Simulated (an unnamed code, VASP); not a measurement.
## TiS2 in two plane-wave programs

One calculation is typed for both programs; each brings its own data sets. How far apart do they land? The structure shown is the start of the unnamed-code relaxation below; VASP solves that cell, so the two are compared at the walk's first step.

Program: the unnamed code. Level of theory: plane waves, with VASP 6.6.1 beside it; PBE with D3(BJ). Results are calculated unless marked as measured.

### 1. The structure

The structure is trigonal, space group P-3m1 (No. 164). The conventional cell has a = 3.293 Å, b = 3.293 Å, c = 5.545 Å, α = 90.00°, β = 90.00°, γ = 120.00°. Nearest to S lie 3 Ti at 2.39 Å. Ti has 6 S at 2.39 Å nearest. Farther neighbours and most contacts between anions are not listed.

### 2. The unnamed code: relaxation, PBE with D3(BJ)

The unnamed code runs on its PAW soft_1 files.

The two programs are compared at the cell with which this relaxation starts, whose forces are those of its first step.

Input file input.yaml:

```yaml
crystal:
  lattice:
    - [3.2933469656, 0.0, 0.0]
    - [-1.6466734828, 2.8521221357, 0.0]
    - [0.0, 0.0, 5.544994836]
  atoms:
    - { symbol: S, position: [0.3333333333, 0.6666666667, 0.2600137684] }
    - { symbol: S, position: [0.6666666667, 0.3333333333, 0.7399862316] }
    - { symbol: Ti, position: [0.0, 0.0, 0.0] }
kpoints:
  mp_grid: { grid: [15, 15, 8] }
hamiltonian:
  xc: pbe
  dispersion: d3bj
  pseudopotentials: { kind: paw, paw: { folder: soft_1 } }
scf:
  occupations: { method: methfessel_paxton, width: 0.2 }
output:
  forces: true
  stress: true
  eigenvalues: true
relax:
  adjacent_minimum: "off"
  f_tol: 0.001
  max_steps: 60
  cell: { stress_tol: 0.01, fix: [a, b, gamma] }
```

The run is started by

```console
dft run input.yaml --threads 4 --pin off --max-ram 10240MiB --backend cpu --events-out ev --progress --plain --runs-dir out
```

Numbers of over 12 decimals in the logs are rounded to 6 here.

Output:

```text
Engine: dft, x86_64-unknown-linux-gnu
Pseudopotentials: kind: paw
Pseudopotential: S, paw, valence charge 6, recommended cutoff 420 eV (normal), soft_1/S.paw
Pseudopotential: Ti, paw, valence charge 12, recommended cutoff 420 eV (normal), soft_1/Ti.paw
Functional definition: PBE
  parameter kappa = 0.804
  parameter beta = 0.066725
  exchange = pbe_x(kappa = kappa, mu = beta*pi^2/3)
  correlation = pbe_c(beta = beta)
Crystal: 3 atoms, lattice volume = 52.084 Å³
Basis set: ecut = 420 eV, 1051 PW (Γ), exchange–correlation on 48×48×80 points (8 copies of the dense FFT grid, shifted against one another)
Bands: 16, of which v1, the nominal top of the filled ones, is band 12 counted from 1 (11 counted from 0)
Symmetry: 12 space group operations
Space group: P-3m1 (ITA 164), of the structure as read, at distance tolerance 3.7e-5 Å
k-points: 192 of 1800
Non-local potential: S, projectors of the file, l = 0: 2, l = 1: 2, l = 2: 1
Non-local potential: Ti, projectors of the file, l = 0: 3, l = 1: 2, l = 2: 3, l = 3: 1
PAW form: soft (Blöchl's): semilocal exchange-correlation on the pseudo side does not see the compensation charge
PAW one-centre angular grid: S, 110 points (default); XC on 64 Gauss nodes
PAW one-centre angular grid: Ti, 590 points (default); XC on 64 Gauss nodes
Initial density: superposition of atomic densities (chi_scale 0.1, normalization cell, long waves kept (reshape's long-wave potential 0.06 eV rms))
Initial wavefunctions: pseudopotential atomic-orbital guess
Functional: x = pbe(κ = 0.804, μ = 0.219515), c = pbe(β = 0.066725)
SCF iter   1: F=—  HF=-4310.947261 eV  |F-HF|=—  |Δ(HF+E_count)|=         —  Δρ=1.03e-1  dr2=1.75e1  ethr=3.10e-3  ⟨swp⟩=5.5  Hψ=16599  notcnv=0
preconditioner: auto → Kerker (q_TF=auto, 2.398 Å⁻¹)  [metal: Δε(μ)=0.014 eV  Ē_g=6.679 eV  σ=0.200 eV  W_gap=0.06  n_scr=10 (ndim 8)  ℏωp=20.6 eV  f_vac=0.000  D(μ)=1.26/eV (n_scr^D=2)]
SCF iter   2: F=—  HF=-4309.612254 eV  |F-HF|=—  |Δ(HF+E_count)|=    1.34e0  S|Δr|=    0.00e0  Δρ=5.36e-2  dr2=5.80e0  ethr=3.10e-3  ⟨swp⟩=2.8  Hψ=5676  notcnv=0
SCF iter   3: F=—  HF=-4308.842488 eV  |F-HF|=—  |Δ(HF+E_count)|=   7.70e-1  S|Δr|=    0.00e0  Δρ=1.10e-2  dr2=2.13e-1  ethr=3.10e-3  ⟨swp⟩=3.1  Hψ=5387  notcnv=0  defer=1
SCF iter   4: F=—  HF=-4308.814172 eV  |F-HF|=—  |Δ(HF+E_count)|=   2.83e-2  S|Δr|=    0.00e0  Δρ=4.10e-3  dr2=1.28e-2  ethr=8.89e-4  ⟨swp⟩=1.4  Hψ=4574  notcnv=0
SCF iter   5: F=—  HF=-4308.815457 eV  |F-HF|=—  |Δ(HF+E_count)|=   1.28e-3  S|Δr|=    0.00e0  Δρ=1.71e-3  dr2=2.16e-3  ethr=5.35e-5  ⟨swp⟩=2.1  Hψ=4284  notcnv=0
SCF iter   6: F=—  HF=-4308.815946 eV  |F-HF|=—  |Δ(HF+E_count)|=   4.89e-4  S|Δr|=    0.00e0  Δρ=5.05e-4  dr2=1.79e-4  ethr=9.02e-6  ⟨swp⟩=2.2  Hψ=4298  notcnv=0
SCF iter   7: F=—  HF=-4308.815979 eV  |F-HF|=—  |Δ(HF+E_count)|=   3.25e-5  S|Δr|=    0.00e0  Δρ=9.64e-5  dr2=7.28e-6  ethr=7.47e-7  ⟨swp⟩=2.5  Hψ=5181  notcnv=0
SCF iter   8: F=—  HF=-4308.815952 eV  |F-HF|=—  |Δ(HF+E_count)|=   2.64e-5  S|Δr|=    0.00e0  Δρ=2.15e-5  dr2=3.01e-7  ethr=3.03e-8  ⟨swp⟩=2.1  Hψ=4473  notcnv=0
SCF iter   9: F=-4308.815953 eV  HF=-4308.815953 eV  |F-HF|=3.54e-8  |Δ(HF+E_count)|=   2.45e-7  S|Δr|=    0.00e0  Δρ=8.80e-6  dr2=5.73e-8  ethr=4.17e-10  ⟨swp⟩=7.4  Hψ=15704  notcnv=0
SCF 1 converged in 9 iterations: F = -4308.815953 eV  dr2 = 5.73e-8
  greatest PAW one-centre occupation: 0.999 electrons in one spin orbital (limit 2), on the Ti atom at site 2 (counted from 0), in its partial waves of l = 0
relax step   1: F+E_penalty+E_count = -4308.81595256 eV  Δ(F+E_penalty+E_count) = +0.000e0 eV  max|allowed force component| = 1.890e-1 eV/Å  Δτ_max = 0.0000 Å  P = +3.504 GPa  Ω = 52.084 Å³  fix = [a, b, gamma]  reactions: a +4.436, b +4.436 GPa  (9 SCF iters, dr2 threshold 1.00e-7 eV, accepted)
[...]
relax step   2: F+E_penalty+E_count = -4308.81837776 eV  Δ(F+E_penalty+E_count) = -2.425e-3 eV  max|allowed force component| = 2.822e-2 eV/Å  Δτ_max = 0.0142 Å  P = +2.376 GPa  Ω = 52.114 Å³  energy of the carried Pulay correction = -7.176e-6 eV  fix = [a, b, gamma]  reactions: a +3.565, b +3.565 GPa  (4 SCF iters, dr2 threshold 3.00e-7 eV, accepted)
[...]
relax step   3: F+E_penalty+E_count = -4308.81850878 eV  Δ(F+E_penalty+E_count) = -1.310e-4 eV  max|allowed force component| = 4.830e-4 eV/Å  Δτ_max = 0.0060 Å  P = +2.416 GPa  Ω = 52.289 Å³  energy of the carried Pulay correction = -4.942e-5 eV  fix = [a, b, gamma]  reactions: a +3.621, b +3.621 GPa  (5 SCF iters, dr2 threshold 4.98e-8 eV, accepted)
[...]
relax step   4: F+E_penalty+E_count = -4308.81855683 eV  Δ(F+E_penalty+E_count) = -4.805e-5 eV  max|allowed force component| = 5.365e-4 eV/Å  Δτ_max = 0.0000 Å  P = +2.415 GPa  Ω = 52.289 Å³  fix = [a, b, gamma]  reactions: a +3.621, b +3.621 GPa  stress off target by 3.34e-3 GPa on what of the cell is left free  SCF on the basis re-selected at this cell (its energy is not comparable with the rows above)  (7 SCF iters)
basis re-selected at this cell: Δ(F+E_penalty+E_count) = -4.805e-5 eV, ΔP = -0.001 GPa vs the last step (what re-selecting the basis moved, of the pressure what is left beyond the Pulay correction that the steps carried, after the strain that the cell walked since its last selection, with what the two solves' SCF thresholds leave and, on support functions, any second-order correction that the steps lacked; it is no m [...]
SCF converged after 7 iterations
Stability not checked: this state was not tested for a lower state beside it, because cold or Methfessel-Paxton smearing, or corrected tetrahedra, fill the levels in a way that the test cannot read (fill_not_monotonic; see scf.lower_state_search)
Free energy (F): -4308.818557 eV
Harris-Foulkes:  -4308.818557 eV  (|F-HF|=9.09e-13)
Internal energy: -4308.819649 eV  (E = F + TS)
E sigma→0 (E₀):  -4308.818830 eV
Entropy (-TS):   0.001093 eV (0.364 meV/atom)
Fermi energy:    9.054388 eV
--- Per-component energies (eV) ---
  E_band       = -184.676790
  E_kinetic    = 493.301322
  E_local      = -1527.857644  (includes V_loc(G=0)·N_el)
  E_nonlocal   = 128.577651
  E_hartree    = 612.760599
  E_xc         = -295.467015
  E_vxc        = -312.916007  (∫ρ·V_xc dr)
  E_paw        = -2258.223013  (= ΣΔE_a)
  E_vpaw       = -191.303252  (= ΣTr[D̂ρ^β])
  E_aug_tail   = -0.000075  (compensation charges beyond the density's cutoff)
  E_ewald      = -1460.640954
  E_disp       = -1.270522  (pairwise vdW)
  E_smearing   = 0.001093  (= −TS)
  E_closure    = 0.000000  (closes the sum)
  Σ components = -4308.818557   (vs F -4308.818557, Δ=0.00e0)
--- Forces (eV/Å), atoms counted from 1 ---
  atom   1  S      0.00000000    -0.00000000    -0.00053647
  atom   2  S      0.00000000     0.00000000     0.00053647
  atom   3  Ti    -0.00000000     0.00000000     0.00000000
  max |Σ_I F_I| component: 1.39e-17 eV/Å
--- Stress (GPa, compression-positive) ---
        3.621045      -0.000000       0.000000
        0.000000       3.621045      -0.000000
        0.000000      -0.000000       0.003336
  P = ⅓ Tr σ = 2.4151 GPa (24.151 kbar)
--- Band table (eV; the first three rows and the last of 192) ---
  k-point 0: bands = [... 8 lower, 6.4522, 9.1603, 9.4210, 9.4210, 9.7257, 9.7257, 9.8567, 12.6534]
  k-point 1: bands = [... 8 lower, 6.4613, 8.6308, 9.3796, 9.3796, 9.7228, 9.7228, 10.1710, 12.7174]
  k-point 2: bands = [... 8 lower, 6.4836, 7.7302, 9.2847, 9.2847, 9.7141, 9.7141, 10.4908, 12.8713]
  k-point 191: bands = [... 8 lower, 5.1349, 5.6667, 6.7500, 6.7500, 10.6240, 10.6415, 10.6415, 13.1372]
--- Relaxed structure (3 steps of the walk, 3 accepted, 1 SCFs on fresh bases) ---
  F+E_penalty+E_count = -4308.81855683 eV   max|allowed force component| = 5.365e-4 eV/Å   (the final SCF, on the basis selected at the relaxed cell)
  cell:  # Å, volume = 52.2887 Å³
    - [3.293347, 0, 0.0]
    - [-1.646673, 2.852122, 0]
    - [0.0, 0, 5.566752]
  atoms:
    - { symbol: S, position: [0.333333, 0.666667, 0.261506] }
    - { symbol: S, position: [0.666667, 0.333333, 0.738494] }
    - { symbol: Ti, position: [0, 0, 0] }
```

Run time: 24 s. Hardware: 4 threads of Intel Xeon at 2.50GHz (Skylake/Cascade Lake), shared host; peak memory 0.5 GiB.

### 3. VASP: single point, PBE with D3(BJ), start cell, pair 1

The same cell, functional, mesh and smearing now go to VASP, with its own data sets.

Lines of VASP's logs that name or quote its potential files are left out.

Input file INCAR:

```
SYSTEM = TiS2
PREC = Accurate
ENCUT = 400
EDIFF = 1E-06
NELM = 120
ISMEAR = 1
SIGMA = 0.2
LREAL = .FALSE.
ALGO = Normal
GGA = PE
IVDW = 12
NBANDS = 18
LASPH = .TRUE.
LORBIT = 11
LWAVE = .FALSE.
LCHARG = .FALSE.
ISIF = 2
GGA_COMPAT = .FALSE.
KPAR = 2
```

Input file POSCAR:

```
TiS2
1.0
    3.2933470000      0.0000000000      0.0000000000
   -1.6466730000      2.8521220000      0.0000000000
    0.0000000000      0.0000000000      5.5449950000
S Ti
2 1
Direct
    0.3333332906      0.6666667835      0.2600137602
    0.6666664058      0.3333332165      0.7399862398
    0.0000000000      0.0000000000      0.0000000000
```

Input file KPOINTS:

```
Automatic mesh
0
Gamma
15 15 8
0 0 0
```

Potentials, in the order of the species: S and Ti_sv (PBE family, release 64).

The run is started by

```console
mpirun -np 2 vasp_std
```

Output:

```text
[banner, memory and clock lines left out]
running    2 mpi-ranks, on    1 nodes
 distrk:  each k-point on    1 cores,    2 groups
 distr:  one band on    1 cores,    1 groups

 POSCAR found type information on POSCAR S Ti
 POSCAR found :  2 types and       3 ions
 LDA part: xc-table for (Slater+PW92), standard interpolation
 POSCAR, INCAR and KPOINTS ok, starting setup
 FFT: planning ... GRIDC
 FFT: planning ... GRID_SOFT
 FFT: planning ... GRID
 WAVECAR not read
 entering main loop
       N       E                     dE             d eps       ncg     rms          rms(c)
DAV:   1     0.189175770128E+03    0.18918E+03   -0.10239E+04  6928   0.114E+03
DAV:   2    -0.529807480723E+01   -0.19447E+03   -0.18924E+03  7534   0.323E+02
DAV:   3    -0.225252537056E+02   -0.17227E+02   -0.16747E+02  9528   0.944E+01
DAV:   4    -0.231421533524E+02   -0.61690E+00   -0.61597E+00  9244   0.170E+01
DAV:   5    -0.231608376347E+02   -0.18684E-01   -0.18679E-01 10024   0.267E+00    0.155E+01
DAV:   6    -0.208244992864E+02    0.23363E+01   -0.28764E+01  8114   0.459E+01    0.106E+01
DAV:   7    -0.200275931003E+02    0.79691E+00   -0.14765E+01  8560   0.292E+01    0.626E+00
DAV:   8    -0.198466090406E+02    0.18098E+00   -0.26611E+00  8064   0.135E+01    0.255E+00
DAV:   9    -0.197971031075E+02    0.49506E-01   -0.39152E-01  8372   0.515E+00    0.673E-01
DAV:  10    -0.197976917037E+02   -0.58860E-03   -0.16362E-02  7914   0.103E+00    0.318E-01
DAV:  11    -0.197987276875E+02   -0.10360E-02   -0.62376E-03 10224   0.567E-01    0.309E-01
DAV:  12    -0.197976426189E+02    0.10851E-02   -0.38753E-03  9446   0.459E-01    0.859E-02
DAV:  13    -0.197976439797E+02   -0.13608E-05   -0.18373E-04  7972   0.103E-01    0.424E-02
DAV:  14    -0.197976307779E+02    0.13202E-04   -0.49581E-05  9096   0.437E-02    0.115E-02
DAV:  15    -0.197976307759E+02    0.20191E-08   -0.14582E-06  4688   0.979E-03
   1 F= -.21072877E+02 E0= -.21073300E+02  d E =0.126829E-02
```

Parts of OUTCAR (step 3):

```text
ion  position               nearest neighbor table
   1  0.333  0.667  0.260-   3 2.39   3 2.39   3 2.39
   2  0.667  0.333  0.740-   3 2.39   3 2.39   3 2.39
   3  0.000  0.000  0.000-   2 2.39   1 2.39   1 2.39   2 2.39   1 2.39   2 2.39

  LATTYP: Found a hexagonal cell.
 ALAT       =     3.2933470000
 C/A-ratio  =     1.6836959482

 Subroutine GETGRP returns: Found 12 space group operations
 (whereof 12 operations were pure point group operations)

The static configuration has the point symmetry D_3d.

 Found    192 irreducible k-points:

   k-points           NKPTS =    192   k-points in BZ     NKDIM =    192   number of bands    NBANDS=     18

   dimension x,y,z NGX =    24 NGY =   24 NGZ =   36
   dimension x,y,z NGXF=    48 NGYF=   48 NGZF=   72

   ENCUT  =  400.0 eV  29.40 Ry    5.42 a.u.   5.37  5.37  9.04*2*pi/ulx,y,z

   NELECT =      24.0000    total number of electrons

 k-points in reciprocal lattice and weights: Automatic mesh
   0.00000000  0.00000000  0.00000000       0.001
   0.06666667  0.00000000  0.00000000       0.003
   0.13333333 -0.00000000  0.00000000       0.003
   0.20000000  0.00000000  0.00000000       0.003
   0.26666667 -0.00000000  0.00000000       0.003
   0.33333333  0.00000000  0.00000000       0.003
   0.40000000  0.00000000  0.00000000       0.003
   0.46666667 -0.00000000  0.00000000       0.003
   0.06666667  0.06666667  0.00000000       0.003
[...]
0.33333333  0.26666667  0.50000000       0.007
   0.33333333  0.33333333  0.50000000       0.001

 average (electrostatic) potential at core
       1 -84.7312       2 -84.7312       3 -74.9332

 E-fermi :   6.5236

 k-point     1 :       0.0000    0.0000    0.0000
  band No.  band energies     occupation
    ...
      5      -7.6691      2.00000
      6      -5.7369      2.00000
      7       0.6485      2.00000
      8       3.8550      2.00000
      9       3.8550      2.00000
     10       6.6373      0.18924
     11       6.8687     -0.03490
     12       6.8687     -0.03490
     13       7.1761     -0.00004
     14       7.1761     -0.00004
    ...

 k-point     2 :       0.0667    0.0000    0.0000
  band No.  band energies     occupation
    ...
      7       0.7217      2.00000
      8       3.7309      2.00000
      9       3.8747      2.00000
     10       6.2709      2.07048
     11       6.4970      1.22231
     12       6.6294      0.22867
     13       7.2618     -0.00000
     14       7.5188     -0.00000
     15       7.5722     -0.00000
     16      10.0575     -0.00000
    ...

 k-point     3 :       0.1333   -0.0000    0.0000
  band No.  band energies     occupation
    ...
      8       3.4267      2.00000
      9       3.9251      2.00000
     10       5.3089      2.00000
     11       6.0318      2.00278
     12       6.4909      1.27207
     13       7.1851     -0.00003
     14       7.8626     -0.00000
     15       7.8866     -0.00000
     16       9.9737     -0.00000
     17      10.1446     -0.00000
    ...

 Edisp (eV)   -1.27525

  Total       1.36535     1.36535     0.49769     0.00000     0.00000     0.00000
  in kB      41.99973    41.99973    15.30970     0.00001     0.00000     0.00000
  external pressure =       33.10 kB  Pullay stress =        0.00 kB

  energy-cutoff  :      400.00
  volume of cell :       52.08
      direct lattice vectors                 reciprocal lattice vectors
     3.293347000  0.000000000  0.000000000     0.303642465  0.175308016  0.000000000
    -1.646673000  2.852122000  0.000000000     0.000000000  0.350616138  0.000000000
     0.000000000  0.000000000  5.544995000     0.000000000  0.000000000  0.180342814

 POSITION                                       TOTAL-FORCE (eV/Angst)
 -----------------------------------------------------------------------------------
      0.00000      1.90141      1.44178        -0.000000     -0.000000      0.200312
      1.64667      0.95071      4.10322        -0.000000      0.000000     -0.200312
      0.00000      0.00000      0.00000         0.000000     -0.000000      0.000000
 -----------------------------------------------------------------------------------
    total drift:                                0.000486     -0.000000     -0.000000

  FREE ENERGIE OF THE ION-ELECTRON SYSTEM (eV)
  ---------------------------------------------------
  free  energy   TOTEN  =       -21.0728773580 eV

  energy  without entropy=      -21.0741456499  energy(sigma->0) =      -21.07330012

 total charge
# of ion       s       p       d       tot
------------------------------------------
    1        1.360   2.383   0.000   3.743
    2        1.360   2.383   0.000   3.743
    3        2.195   6.215   1.874  10.285
--------------------------------------------------
tot          4.916  10.981   1.874  17.771

[... 3 further parts left out ...]
```

The run ends at a pressure of 3.31 GPa, with forces up to 0.20 eV/Å.

### 4. Differences

Known differences besides the potentials themselves: the cutoff is 420 eV in the unnamed code and 400 eV in VASP. Total energies have different zeros and are not compared.

Forces (eV/Å; atoms numbered as in POSCAR):

```tsv
atom	unnamed code x, y, z	VASP x, y, z
S1	0.000, 0.000, 0.189	0.000, 0.000, 0.200
S2	0.000, 0.000, -0.189	0.000, 0.000, -0.200
Ti3	0.000, 0.000, 0.000	0.000, 0.000, 0.000
```

The forces differ by 5.3 meV/Å r.m.s., which is 5.6 % of the r.m.s. force of 0.094 eV/Å (both taken over all components).

### 5. The unnamed code: relaxation, PBE with D3(BJ)

The two programs are compared at the cell with which this relaxation starts, whose forces are those of its first step. The cell compared in this pair holds 52.94 Å³, against 52.08 Å³ for the pair before.

The structure compared here is the start of the unnamed-code relaxation; VASP solves that cell, so the two are compared at the walk's first step.

input.yaml, the sections that differ from step 2:

```yaml
crystal:
  lattice:
    - [3.3269525469, 0.0, 0.0]
    - [-1.6634762734, 2.8812254228, 0.0]
    - [0.0, 0.0, 5.5231437329]
  atoms:
    - { symbol: S, position: [0.3333333333, 0.6666666667, 0.2585193896] }
    - { symbol: S, position: [0.6666666667, 0.3333333333, 0.7414806104] }
    - { symbol: Ti, position: [0.0, 0.0, 0.0] }
# kpoints, hamiltonian, scf, output, relax: as in step 2
```

The run is started by

```console
dft run input.yaml --threads 4 --pin off --max-ram 10240MiB --backend cpu --events-out ev --progress --plain --runs-dir out
```

Output:

```text
[...]
Crystal: 3 atoms, lattice volume = 52.943 Å³
Basis set: ecut = 420 eV, 1051 PW (Γ), exchange–correlation on 48×48×80 points (8 copies of the dense FFT grid, shifted against one another)
Bands: 16, of which v1, the nominal top of the filled ones, is band 12 counted from 1 (11 counted from 0)
Symmetry: 12 space group operations
[...]
k-points: 192 of 1800
[...]
--- Relaxed structure (3 steps of the walk, 3 accepted, 1 SCFs on fresh bases) ---
[...]
cell:  # Å, volume = 53.1527 Å³
    - [3.326953, -2.8867393524512293e-11, 8.436906377643453e-19]
    - [-1.663476, 2.881225, 4.218453188758308e-19]
    - [1.4006285310152026e-18, 1.6173065187920804e-18, 5.544995]
  atoms:
    - { symbol: S, position: [0.333333, 0.666667, 0.260014] }
    - { symbol: S, position: [0.666667, 0.333333, 0.739986] }
    - { symbol: Ti, position: [0, 0, 0] }
[key lines of the parts left out:]
SCF converged after 7 iterations
Free energy (F): -4308.836480 eV
Fermi energy:    8.838563 eV
P = ⅓ Tr σ = 1.1716 GPa (11.716 kbar)
```

Run time: 38 s. Hardware: 4 threads of Intel Xeon at 2.50GHz (Skylake/Cascade Lake), shared host; peak memory 0.5 GiB.

(Part 1 of 2 ends here.)

[Lines on the potential files, build, host, timing and source positions are cut from VASP's logs without a mark.]

[Logs are printed without paths, hosts, clocks, repeated set-up lines and the standing remarks that a program may print on its own settings, such as how far it seeks lower states.]

[Hosts, paths, dates, database ids (printed as entryN), source tags and the programs' standing remarks are cut or masked in the printed files.]

[VASP runs that did not converge can be left out without a line of their own.]
